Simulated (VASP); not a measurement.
# GdAlGa (P-6m2) in VASP: single point with PBEsol+U

Aim: the single point of GdAlGa with PBEsol+U.

Everything below comes from runs of VASP 6.6.1. Logs are shortened: lines on timing, memory, paths and dates and some standing lists are left out, and cuts for length are marked.

## (1) The cell of the first run

The structure is hexagonal, space group P-6m2 (No. 187). Conventional cell: a = 4.450 Å, b = 4.450 Å, c = 3.714 Å, α = 90.00°, β = 90.00°, γ = 120.00°. Al (site symmetry -6m2) has 3 Ga at 2.57 Å and 6 Gd at 3.17 Å within 3.4 Å. Ga (site symmetry -6m2) has 3 Al at 2.57 Å and 6 Gd at 3.17 Å within 3.4 Å. Gd (site symmetry -6m2) has 6 Ga at 3.17 Å and 6 Al at 3.17 Å and 2 Gd at 3.71 Å within 4.2 Å.

## (2) Single point, PBEsol+U, collinear spin, ferromagnetic start

Contents of INCAR:

```
ALGO = Normal ; EDIFF = 1E-7
ENCUT = 520 ; GGA = PS
ISIF = 2 ; ISMEAR = 0
ISPIN = 2 ; LASPH = True
LCHARG = False ; LDAU = True
LDAUJ = 0 0 0 ; LDAUL = -1 -1 3
LDAUPRINT = 1 ; LDAUTYPE = 2
LDAUU = 0 0 7 ; LMAXMIX = 6
LORBIT = 11 ; LREAL = False
LWAVE = False ; MAGMOM = 0 0 7.84
NBANDS = 28 ; NELM = 150
PREC = Accurate ; SIGMA = 0.05
```

Contents of KPOINTS:

```
k-points
0
Gamma
  8 8 8
```

Contents of POSCAR:

```
GdAlGa
1.0
    4.4499258688      0.0000000000      0.0000000000
   -2.2249629344      3.8537488473      0.0000000000
    0.0000000000      0.0000000000      3.7144838622
Al Ga Gd
1 1 1
Direct
    0.0000000000      0.0000000000      0.5000000000
    0.3333333333      0.6666666667      0.5000000000
    0.6666666667      0.3333333333      0.0000000000
```

Potentials or basis: VASP PAW PBE potentials, release 64 (Al, Ga_d, Gd).

Run with:

```console
> cat potpaw_PBE.64/Al/POTCAR potpaw_PBE.64/Ga_d/POTCAR potpaw_PBE.64/Gd/POTCAR > POTCAR
> mpirun -np 1 vasp_std > vasp.out
```

OUTCAR:

```text
EDIFF = 1E-7
   ENCUT = 520
   GGA = PS
   ISIF = 2
   ISMEAR = 0
   ISPIN = 2
   LASPH = True
   LORBIT = 11
   LREAL = False
   NELM = 150
   PREC = Accurate

 ion  position               nearest neighbor table
   1  0.000  0.000  0.500-   2 2.57   2 2.57   2 2.57   3 3.17   3 3.17   3 3.17   3 3.17   3 3.17
                             3 3.17
   2  0.333  0.667  0.500-   1 2.57   1 2.57   1 2.57   3 3.17   3 3.17   3 3.17   3 3.17   3 3.17
                             3 3.17
   3  0.667  0.333  0.000-   2 3.17   2 3.17   2 3.17   2 3.17   1 3.17   1 3.17   1 3.17   1 3.17
                             1 3.17   1 3.17   2 3.17   2 3.17

  LATTYP: Found a hexagonal cell.
 ALAT       =     4.4499258688
 C/A-ratio  =     0.8347293802

  Lattice vectors:

 A1 = (   4.4499258688,   0.0000000000,   0.0000000000)
 A2 = (  -2.2249629344,   3.8537488473,   0.0000000000)
 A3 = (   0.0000000000,   0.0000000000,   3.7144838622)

Analysis of symmetry for initial positions (statically):
=====================================================================
 Subroutine PRICEL returns:
 Original cell was already a primitive cell.

 Routine SETGRP: Setting up the symmetry group for a
 hexagonal supercell.

 Subroutine GETGRP returns: Found 12 space group operations
 (whereof 12 operations were pure point group operations)
 out of a pool of 24 trial point group operations.

The static configuration has the point symmetry D_3h.

Analysis of symmetry for dynamics (positions and initial velocities):
=====================================================================
 Subroutine PRICEL returns:
 Original cell was already a primitive cell.

 Routine SETGRP: Setting up the symmetry group for a
 hexagonal supercell.

 Subroutine GETGRP returns: Found 12 space group operations
 (whereof 12 operations were pure point group operations)
 out of a pool of 24 trial point group operations.

The dynamic configuration has the point symmetry D_3h.

Analysis of structural, dynamic, and magnetic symmetry:
=====================================================================
 Subroutine PRICEL returns:
 Original cell was already a primitive cell.

 Routine SETGRP: Setting up the symmetry group for a
 hexagonal supercell.

 Subroutine GETGRP returns: Found 12 space group operations
 (whereof 12 operations were pure point group operations)
 out of a pool of 24 trial point group operations.

The overall configuration has the point symmetry D_3h.

 Subroutine INISYM returns: Found 12 space group operations
 (whereof 12 operations are pure point group operations),
 and found     1 'primitive' translations

----------------------------------------------------------------------------------------

                                     Primitive cell

  volume of cell :      63.6993

  direct lattice vectors                    reciprocal lattice vectors
     4.449925869  0.000000000  0.000000000     0.224722845  0.129743795  0.000000000
    -2.224962934  3.853748847  0.000000000     0.000000000  0.259487590  0.000000000
     0.000000000  0.000000000  3.714483862     0.000000000  0.000000000  0.269216407

  length of vectors
     4.449925869  4.449925869  3.714483862     0.259487590  0.259487590  0.269216407

  position of ions in fractional coordinates (direct lattice)
     0.000000000  0.000000000  0.500000000
     0.333333333  0.666666667  0.500000000
     0.666666667  0.333333333  0.000000000

  ion indices of the primitive-cell ions
   primitive index   ion index
                 1           1
                 2           2
                 3           3

----------------------------------------------------------------------------------------

[... 77 lines left out ...]
   POTIM  = 0.5000    time-step for ionic-motion
   TEBEG  =    0.0;   TEEND  =   0.0 temperature during run
   PSTRESS=    0.0 pullay stress
   NELECT =      34.0000    total number of electrons
   NUPDOWN=      -1.0000    fix difference up-down
   EMIN   =  10.00;   EMAX   =-10.00  energy-range for DOS
   EFERMI =   0.00;   METHOD = LEGACY
   ISMEAR =     0;   SIGMA  =   0.05  broadening in eV -4-tet -1-fermi 0-gaus
   EFERMI_NEDOS =   21; number of points for ismear=-14 and -15
   IALGO  =     38    algorithm
   IMIX   =      4    mixing-type and parameters
     AMIX     =   0.40;   BMIX     =  1.00
     AMIX_MAG =   1.60;   BMIX_MAG =  1.00
  volume/ion in A,a.u.               =      21.23       143.29
  Fermi-wavevector in a.u.,A,eV,Ry     =   1.327974  2.509507 23.994079  1.763515
  Thomas-Fermi vector in A             =   2.457246
   LORBIT       =     11    0 simple, 1 ext, 2 COOP (PROOUT), +10 PAW based schemes
 LDA+U is selected, type is set to LDAUTYPE =  2
   angular momentum for each species LDAUL =    -1   -1    3
   U (eV)           for each species LDAUU =   0.0  0.0  7.0
   J (eV)           for each species LDAUJ =   0.0  0.0  0.0
   GGA     = PS    functional components
   LHFCALC =     F    Hartree Fock is set to
   AEXX    =    0.0000 exact exchange contribution
   IVDW    =     0    specifies the selected vdW correction
   LEPSILON=     F    determine dielectric tensor
   LRPA    =     F    only Hartree local field effects (RPA)
 spin polarized calculation
 Gauss-broadening in eV      SIGMA  =   0.05
  energy-cutoff  :      520.00
  volume of cell :       63.70
 maximum number of plane-waves:      1748
 NGX is ok and might be reduce to    36
   NGX = 17   NGY = 17   NGZ = 13

atom =   3  type =  3  l = 3

 onsite density matrix

spin component  1

  0.9901 -0.0000 -0.0000  0.0000 -0.0000 -0.0000 -0.0000
 -0.0000  0.9898 -0.0000  0.0000 -0.0000  0.0000 -0.0000
 -0.0000 -0.0000  0.9906 -0.0000 -0.0000  0.0000  0.0000
  0.0000  0.0000 -0.0000  0.9896 -0.0000 -0.0000  0.0000
 -0.0000 -0.0000 -0.0000 -0.0000  0.9906  0.0000 -0.0000
 -0.0000  0.0000  0.0000 -0.0000  0.0000  0.9898 -0.0000
 -0.0000 -0.0000  0.0000  0.0000 -0.0000 -0.0000  0.9905

spin component  2

  0.0015 -0.0000 -0.0000 -0.0000 -0.0000  0.0000 -0.0000
 -0.0000  0.0022  0.0000  0.0000 -0.0000  0.0000  0.0000
 -0.0000  0.0000  0.0023 -0.0000 -0.0000 -0.0000 -0.0000
 -0.0000  0.0000 -0.0000  0.0009  0.0000 -0.0000  0.0000
 -0.0000 -0.0000 -0.0000  0.0000  0.0023  0.0000 -0.0000
  0.0000  0.0000 -0.0000 -0.0000  0.0000  0.0022  0.0000
 -0.0000  0.0000 -0.0000  0.0000 -0.0000  0.0000  0.0014

 occupancies and eigenvectors

  o =  0.0009  v =  0.0000  0.0000  0.0000  0.0000  0.0000  0.0000  0.0000 -0.0000 -0.0000  0.0000  1.0000 -0.0000  0.0000  0.0000      0.0000  0.0000  0.0000  0.0000  0.0000  0.0000  0.0000  0.0000  0.0000  0.0000  0.0000  0.0000  0.0000  0.0000
  o =  0.0014  v =  0.0000  0.0000  0.0000  0.0000  0.0000  0.0000  0.0000  0.0000  0.0000  0.0000 -0.0000  0.0000 -0.0000  1.0000      0.0000  0.0000  0.0000  0.0000  0.0000  0.0000  0.0000  0.0000  0.0000  0.0000  0.0000  0.0000  0.0000  0.0000
  o =  0.0015  v =  0.0000  0.0000  0.0000  0.0000  0.0000  0.0000  0.0000  1.0000  0.0000  0.0000  0.0000  0.0000 -0.0000 -0.0000      0.0000  0.0000  0.0000  0.0000  0.0000  0.0000  0.0000  0.0000  0.0000  0.0000  0.0000  0.0000  0.0000  0.0000
  o =  0.0022  v =  0.0000  0.0000  0.0000  0.0000  0.0000  0.0000  0.0000 -0.0000 -0.0011 -0.0000  0.0000 -0.0000 -1.0000 -0.0000      0.0000  0.0000  0.0000  0.0000  0.0000  0.0000  0.0000  0.0000  0.0000  0.0000  0.0000  0.0000  0.0000  0.0000
  o =  0.0022  v =  0.0000  0.0000  0.0000  0.0000  0.0000  0.0000  0.0000 -0.0000  1.0000 -0.0000  0.0000  0.0000 -0.0011  0.0000      0.0000  0.0000  0.0000  0.0000  0.0000  0.0000  0.0000  0.0000  0.0000  0.0000  0.0000  0.0000  0.0000  0.0000
  o =  0.0023  v =  0.0000  0.0000  0.0000  0.0000  0.0000  0.0000  0.0000  0.0000 -0.0000 -1.0000  0.0000 -0.0000  0.0000  0.0000      0.0000  0.0000  0.0000  0.0000  0.0000  0.0000  0.0000  0.0000  0.0000  0.0000  0.0000  0.0000  0.0000  0.0000
  o =  0.0023  v =  0.0000  0.0000  0.0000  0.0000  0.0000  0.0000  0.0000  0.0000 -0.0000 -0.0000  0.0000  1.0000 -0.0000 -0.0000      0.0000  0.0000  0.0000  0.0000  0.0000  0.0000  0.0000  0.0000  0.0000  0.0000  0.0000  0.0000  0.0000  0.0000
  o =  0.9896  v =  0.0000  0.0000  0.0000  1.0000  0.0000  0.0000 -0.0000  0.0000  0.0000  0.0000  0.0000  0.0000  0.0000  0.0000      0.0000  0.0000  0.0000  0.0000  0.0000  0.0000  0.0000  0.0000  0.0000  0.0000  0.0000  0.0000  0.0000  0.0000
  o =  0.9898  v = -0.0000 -0.9929  0.0000  0.0000  0.0000 -0.1189  0.0000  0.0000  0.0000  0.0000  0.0000  0.0000  0.0000  0.0000      0.0000  0.0000  0.0000  0.0000  0.0000  0.0000  0.0000  0.0000  0.0000  0.0000  0.0000  0.0000  0.0000  0.0000
  o =  0.9898  v = -0.0000  0.1189 -0.0000  0.0000 -0.0000 -0.9929  0.0000  0.0000  0.0000  0.0000  0.0000  0.0000  0.0000  0.0000      0.0000  0.0000  0.0000  0.0000  0.0000  0.0000  0.0000  0.0000  0.0000  0.0000  0.0000  0.0000  0.0000  0.0000
  o =  0.9901  v =  1.0000 -0.0000  0.0000 -0.0000  0.0000 -0.0000 -0.0000  0.0000  0.0000  0.0000  0.0000  0.0000  0.0000  0.0000      0.0000  0.0000  0.0000  0.0000  0.0000  0.0000  0.0000  0.0000  0.0000  0.0000  0.0000  0.0000  0.0000  0.0000
  o =  0.9905  v = -0.0000 -0.0000  0.0000 -0.0000 -0.0000 -0.0000 -1.0000  0.0000  0.0000  0.0000  0.0000  0.0000  0.0000  0.0000      0.0000  0.0000  0.0000  0.0000  0.0000  0.0000  0.0000  0.0000  0.0000  0.0000  0.0000  0.0000  0.0000  0.0000
  o =  0.9906  v = -0.0000  0.0000  1.0000 -0.0000  0.0000  0.0000  0.0000  0.0000  0.0000  0.0000  0.0000  0.0000  0.0000  0.0000      0.0000  0.0000  0.0000  0.0000  0.0000  0.0000  0.0000  0.0000  0.0000  0.0000  0.0000  0.0000  0.0000  0.0000
  o =  0.9906  v =  0.0000 -0.0000  0.0000  0.0000 -1.0000  0.0000  0.0000  0.0000  0.0000  0.0000  0.0000  0.0000  0.0000  0.0000      0.0000  0.0000  0.0000  0.0000  0.0000  0.0000  0.0000  0.0000  0.0000  0.0000  0.0000  0.0000  0.0000  0.0000

 number of electron      33.9999997 magnetization       7.2049753

 Free energy of the ion-electron system (eV)
  ---------------------------------------------------
  ext. energy  EPLUGINS =         0.00000000
  ---------------------------------------------------
  free energy    TOTEN  =       -20.86235367 eV

  energy without entropy =      -20.85987674  energy(sigma->0) =      -20.86111520

 E-fermi :   5.0312     XC(G=0): -10.7619

 val. band max:        5.0303076156   @ k =   0.2500   0.0000   0.2500
 cond. band min:       5.0500665863   @ k =   0.1250   0.1250   0.5000
 fundamental gap:      0.0197589706
 Fermi energy:         5.0311633030

 spin component 1

 k-point     1 :       0.0000    0.0000    0.0000
  band No.  band energies     occupation
      1     -40.0954      1.00000
      2     -17.4487      1.00000
      3     -17.4487      1.00000
      4     -17.3278      1.00000
      5      -9.5900      1.00000
      6      -9.5819      1.00000
[... 1481 lines left out ...]
     27      11.9590      0.00000
     28      12.5580      0.00000

 [... further k-points ...]

------------------------ aborting loop because EDIFF is reached ----------------------------------------

  FORCE on cell =-STRESS in cart. coord.  units (eV):
  Direction    XX          YY          ZZ          XY          YZ          ZX
  --------------------------------------------------------------------------------------
  -------------------------------------------------------------------------------------
  Total       -1.1167496     -1.1167496     -0.9404136      0.0000000     -0.0000000      0.0000000
  in kB      -28.0887067    -28.0887067    -23.6534677      0.0000000     -0.0000000      0.0000000
  external PRESSURE =     -26.6102937 kB  Pullay stress =       0.0000000 kB

 VOLUME and BASIS-vectors are now :
 -----------------------------------------------------------------------------
  energy-cutoff  :      520.00
  volume of cell :       63.70
      direct lattice vectors                 reciprocal lattice vectors
     4.449925869  0.000000000  0.000000000     0.224722845  0.129743795  0.000000000
    -2.224962934  3.853748847  0.000000000     0.000000000  0.259487590  0.000000000
     0.000000000  0.000000000  3.714483862     0.000000000  0.000000000  0.269216407

 POSITION                                       TOTAL-FORCE (eV/Angst)
 -----------------------------------------------------------------------------------
      0.00000      0.00000      1.85724        -0.000000      0.000000      0.000000
     -0.00000      2.56917      1.85724         0.000000     -0.000000      0.000000
      2.22496      1.28458      0.00000         0.000000     -0.000000      0.000000
 -----------------------------------------------------------------------------------
    total drift:                               -0.000001      0.000001      0.000000

  FREE ENERGIE OF THE ION-ELECTRON SYSTEM (eV)
  ---------------------------------------------------
  free  energy   TOTEN  =       -20.8623536667 eV

  energy  without entropy=      -20.8598767396  energy(sigma->0) =      -20.86111520

 total charge

# of ion       s       p       d       f       tot
--------------------------------------------------
    1        0.417   0.384   0.000   0.000   0.801
    2        0.905   0.863   9.940   0.000  11.709
    3        2.027   5.587   0.618   6.938  15.170
--------------------------------------------------
tot          3.349   6.834  10.558   6.938  27.680

 magnetization (x)

# of ion       s       p       d       f       tot
--------------------------------------------------
    1       -0.007  -0.004   0.000   0.000  -0.011
    2       -0.011  -0.010   0.002   0.000  -0.019
    3       -0.004  -0.076   0.106   6.913   6.940
--------------------------------------------------
tot         -0.022  -0.090   0.109   6.913   6.910
```

It took 4 min on 1 thread of Intel Xeon Platinum 8375C at 2.90GHz (Ice Lake), shared host; peak memory 0.33 GiB.

Results:

- Free energy: -20.8624 eV
- Pressure: -2.7 GPa
- Net moment: 7.20 μB per cell
- Site moments: Al -0.01; Ga -0.02; Gd +6.94 μB
- Valence electrons inside the program's atomic spheres: Al 0.80; Ga 11.71; Gd 15.17

Eigenvalues of the final occupation matrices:
| site | spin | trace | eigenvalues |
| --- | --- | --- | --- |
| site 3 f | 1 | 6.93 | 0.99 0.99 0.99 0.99 0.99 0.99 0.99 |
| site 3 f | 2 | 0.01 | 0.00 0.00 0.00 0.00 0.00 0.00 0.00 |

Caveat: the PAW data sets were made with another functional, which shifts forces and pressure a little; spin-orbit coupling is left out, which moves the levels of the heavy elements.
